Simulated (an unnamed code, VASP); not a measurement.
# HfN in two plane-wave programs

Wanted: the spread between two codes on one cell, functional and k mesh. The cell is taken from a series of runs on this material, whose earlier steps may have relaxed, scaled, displaced or heated it; both programs get it as it stands.

Calculated with the unnamed code; plane waves, with VASP 6.6.1 beside it; LDA.

## (1) The structure

The structure is orthorhombic, space group Immm (No. 71). The conventional cell has a = 3.128 Å, b = 3.175 Å, c = 4.472 Å, α = 90.00°, β = 90.00°, γ = 90.00°. Nearest to N lie 6 Hf at 2.23 to 2.24 Å. Hf has 6 N at 2.23 to 2.24 Å nearest. Farther neighbours and most contacts between anions are not listed.

## (2) the unnamed code: zone-centre phonons, LDA

The unnamed code runs on its PAW soft_1 files.

Second derivatives magnify differences that forces hide, and they need a tight electronic threshold.

input.yaml

```yaml
crystal:
  lattice:
    - [-0.0167481595, 2.228476726, 2.235822365]
    - [2.228476726, -0.0167481595, 2.235822365]
    - [2.2117285665, 2.2117285665, 0.0]
  atoms:
    - { symbol: "N", position: [0.5, 0.5, 0.5] }
    - { symbol: Hf, position: [0.0, 0.0, 0.0] }
kpoints:
  mp_grid: { grid: [16, 16, 16] }
hamiltonian:
  xc: lda
  pseudopotentials: { kind: paw, paw: { folder: soft_1 }, xc_functional: pbe }
scf:
  occupations: { method: methfessel_paxton, width: 0.2 }
output:
  eigenvalues: true
phonons:
  method: dfpt
```

On the command line:

```console
$ dft run input.yaml --threads 4 --pin off --max-ram 10240MiB --backend cpu --events-out ev --progress --plain --runs-dir out
```

Numbers of over 12 decimals in the logs are rounded to 6 here.

Log:

```text
zone centre: on kpoints.mp_grid the ground state, and the responses unless they are solved on pairs of k-points, stand on 1098 of the mesh's 4096 k-points, reduced under 4 symmetry operations, with k and −k counted as one. Each operation leaves every solved displacement unchanged or reverses it
Engine: dft, aarch64-unknown-linux-gnu
Pseudopotentials: kind: paw
Pseudopotential: N, paw, valence charge 5, recommended cutoff 420 eV (normal), soft_1/N.paw
Pseudopotential: Hf, paw, valence charge 26, recommended cutoff 420 eV (normal), soft_1/Hf.paw
Functional definition: SPW92
  exchange = slater_x
  correlation = pw_c
Crystal: 2 atoms, lattice volume = 22.205 Å³
Basis set: ecut = 420 eV, 419 PW (Γ), exchange–correlation on 48×48×48 points (8 copies of the dense FFT grid, shifted against one another)
Bands: 20, of which v1, the nominal top of the filled ones, is band 16 counted from 1 (15 counted from 0)
Symmetry: 8 space group operations
k-points: 1098 of 4096 (irreducible under 4 space group operations)
Non-local potential: N, projectors of the file, l = 0: 2, l = 1: 2, l = 2: 1
Non-local potential: Hf, projectors of the file, l = 0: 3, l = 1: 2, l = 2: 2, l = 3: 3
PAW form: soft (Blöchl's): semilocal exchange-correlation on the pseudo side does not see the compensation charge
PAW frozen core: N, regenerated for the run's functional, and the local potential with it (the file was generated under x = pbe(κ = 0.804, μ = 0.219515), c = pbe(β = 0.066725))
PAW frozen core: Hf, regenerated for the run's functional, and the local potential with it (the file was generated under x = pbe(κ = 0.804, μ = 0.219515), c = pbe(β = 0.066725))
PAW one-centre angular grid: N, 110 points (default); XC on 64 Gauss nodes
PAW one-centre angular grid: Hf, 590 points (default); XC on 64 Gauss nodes
Initial density: superposition of atomic densities (chi_scale 0.1, normalization cell, long waves kept (reshape's long-wave potential 0.00 eV rms))
Initial wavefunctions: pseudopotential atomic-orbital guess
Functional: x = slater, c = lda
SCF iter   1: F=—  HF=-15855.338315 eV  |F-HF|=—  |Δ(HF+E_count)|=         —  Δρ=4.69e-2  dr2=3.04e-1  ethr=3.10e-3  ⟨swp⟩=4.8  Hψ=94364  notcnv=0
preconditioner: auto → Kerker (q_TF=auto, 2.884 Å⁻¹)  [metal: Δε(μ)=0.010 eV  Ē_g=19.239 eV  σ=0.200 eV  W_gap=0.04  n_scr=14 (ndim 8)  ℏωp=42.4 eV  f_vac=0.000  D(μ)=0.55/eV (n_scr^D=0)]
SCF iter   2: F=—  HF=-15855.291991 eV  |F-HF|=—  |Δ(HF+E_count)|=   4.63e-2  S|Δr|=    0.00e0  Δρ=2.78e-2  dr2=7.77e-2  ethr=9.79e-4  ⟨swp⟩=1.2  Hψ=30975  notcnv=0
SCF iter   3: F=—  HF=-15855.277271 eV  |F-HF|=—  |Δ(HF+E_count)|=   1.47e-2  S|Δr|=    0.00e0  Δρ=7.39e-3  dr2=9.26e-3  ethr=2.50e-4  ⟨swp⟩=1.0  Hψ=21700  notcnv=0
SCF iter   4: F=—  HF=-15855.275090 eV  |F-HF|=—  |Δ(HF+E_count)|=   2.18e-3  S|Δr|=    0.00e0  Δρ=1.67e-3  dr2=4.52e-4  ethr=2.99e-5  ⟨swp⟩=2.2  Hψ=39041  notcnv=0
SCF iter   5: F=—  HF=-15855.275164 eV  |F-HF|=—  |Δ(HF+E_count)|=   7.42e-5  S|Δr|=    0.00e0  Δρ=7.34e-4  dr2=8.76e-5  ethr=1.46e-6  ⟨swp⟩=3.1  Hψ=44551  notcnv=0
SCF iter   6: F=—  HF=-15855.274998 eV  |F-HF|=—  |Δ(HF+E_count)|=   1.66e-4  S|Δr|=    0.00e0  Δρ=3.09e-4  dr2=1.03e-5  ethr=2.82e-7  ⟨swp⟩=2.5  Hψ=44292  notcnv=0
SCF iter   7: F=—  HF=-15855.274995 eV  |F-HF|=—  |Δ(HF+E_count)|=   2.74e-6  S|Δr|=    0.00e0  Δρ=4.36e-5  dr2=2.61e-7  ethr=3.33e-8  ⟨swp⟩=2.1  Hψ=35097  notcnv=0
SCF iter   8: F=—  HF=-15855.274994 eV  |F-HF|=—  |Δ(HF+E_count)|=   1.27e-6  S|Δr|=    0.00e0  Δρ=1.86e-5  dr2=8.28e-8  ethr=8.41e-10  ⟨swp⟩=2.2  Hψ=39415  notcnv=0
SCF iter   9: F=—  HF=-15855.274994 eV  |F-HF|=—  |Δ(HF+E_count)|=   2.93e-8  S|Δr|=    0.00e0  Δρ=3.60e-6  dr2=1.91e-9  ethr=2.67e-10  ⟨swp⟩=2.0  Hψ=33399  notcnv=0
SCF iter  10: F=—  HF=-15855.274994 eV  |F-HF|=—  |Δ(HF+E_count)|=  7.11e-10  S|Δr|=    0.00e0  Δρ=1.04e-6  dr2=3.03e-10  ethr=6.16e-12  ⟨swp⟩=2.2  Hψ=39620  notcnv=0
SCF iter  11: F=-15855.274994 eV  HF=-15855.274994 eV  |F-HF|=1.82e-12  |Δ(HF+E_count)|=  1.27e-10  S|Δr|=    0.00e0  Δρ=8.93e-8  dr2=1.73e-12  ethr=1.00e-12  ⟨swp⟩=6.6  Hψ=140249  notcnv=0
the search or the solves at the SCF's close seem to have found levels that the self-consistency loop had missed (the run counts 2). By its estimate they hold under 1e-12 electrons; where the run keeps them, the occupations were computed again with them
SCF 1 converged in 11 iterations: F = -15855.274994 eV  dr2 = 1.73e-12
  greatest PAW one-centre occupation: 0.998 electrons in one spin orbital (limit 2), on the Hf atom at site 1 (counted from 0), in its partial waves of l = 3
DFPT response loops at Γ: preconditioner auto → Kerker (q_TF=auto, 2.884 Å⁻¹) (partly filled bands, converged f_vac=0.000); β = 1.00, the filter's whole step (`scf.mixing.beta` (0.50) is not read by the response loops under this deck's `scf.mixing.preconditioner`; to damp them name `kerker` or `kerker_dos`, under which they read `scf.mixing.beta`, and type it under 1.00, their step now; both keys bind the ground state too); Broyden in place of MSR1
SCF converged after 11 iterations
Stability not checked: this state was not tested for a lower state beside it, because cold or Methfessel-Paxton smearing, or corrected tetrahedra, fill the levels in a way that the test cannot read (fill_not_monotonic; see scf.lower_state_search)
Free energy (F): -15855.274994 eV
Harris-Foulkes:  -15855.274994 eV  (|F-HF|=1.82e-12)
Internal energy: -15855.274842 eV  (E = F + TS)
E sigma→0 (E₀):  -15855.274956 eV
Entropy (-TS):   -0.000152 eV (-0.076 meV/atom)
Fermi energy:    22.644858 eV
--- Per-component energies (eV) ---
  E_band       = 146.483176
  E_kinetic    = 542.058776
  E_local      = -5851.732063  (includes V_loc(G=0)·N_el)
  E_nonlocal   = 111.463253
  E_hartree    = 2884.850073
  E_xc         = -325.572770
  E_vxc        = -333.092333  (∫ρ·V_xc dr)
  E_paw        = -7575.406971  (= ΣΔE_a)
  E_vpaw       = -91.915497  (= ΣTr[D̂ρ^β])
  E_aug_tail   = 0.000988  (compensation charges beyond the density's cutoff)
  E_ewald      = -5643.473260
  E_core_change = 2.537132  (= ΣΔE_core)
  E_smearing   = -0.000152  (= −TS)
  E_closure    = -0.000000  (closes the sum)
  Σ components = -15855.274994   (vs F -15855.274994, Δ=0.00e0)
--- Band table (eV; the first three rows and the last of 1098) ---
  k-point 0: bands = [... 12 lower, 19.7133, 19.7316, 19.7914, 22.0956, 22.1696, 22.3412, 24.5790, 24.6450]
  k-point 1: bands = [... 12 lower, 19.3513, 19.4413, 19.4909, 22.2433, 22.3095, 22.4658, 24.9090, 24.9802]
  k-point 2: bands = [... 12 lower, 18.4227, 18.8250, 18.8828, 22.5917, 22.6231, 22.7750, 25.7478, 25.8398]
  k-point 1097: bands = [... 12 lower, 17.2771, 18.6366, 19.0187, 19.1311, 26.8628, 28.3881, 28.3984, 28.7097]
--- Phonons (Γ-DFPT): 4 representative perturbations + reference, on 1098 of 4096 k-points (Σ response iterations 12) ---
  k mesh reduced under 4 symmetry operations, with k and −k counted as one. Each operation leaves every solved displacement unchanged or reverses it
  ASR residual: 2.836e-5 → 0.000e0 eV/Å²; symmetrization residual: 1.966e-6 eV/Å²
  ASR residual per site (eV/Å²): 1.35e-5 2.84e-5
  Γ frequencies (cm⁻¹): 0.00 0.00 0.00 511.63 520.99 523.99
  non-analytic LO–TO correction: not included (Born effective charges unavailable; polar crystals: no LO–TO splitting at Γ)
```

It took 70 s on 4 threads of Arm Neoverse V1, shared host; peak memory 1.7 GiB.

The column dr2 measures how far the density is from self-consistency, as an energy; F and HF (Harris–Foulkes) agree once it is small.

(Continued in part 2 of 2.)

[Lines on the potential files, build, host, timing and source positions are cut from VASP's logs without a mark.]

[Logs are printed without paths, hosts, clocks, repeated set-up lines and the standing remarks that a program may print on its own settings, such as how far it seeks lower states.]

[Hosts, paths, dates, database ids (printed as entryN), source tags and the programs' standing remarks are cut or masked in the printed files.]

[VASP runs that did not converge can be left out without a line of their own.]
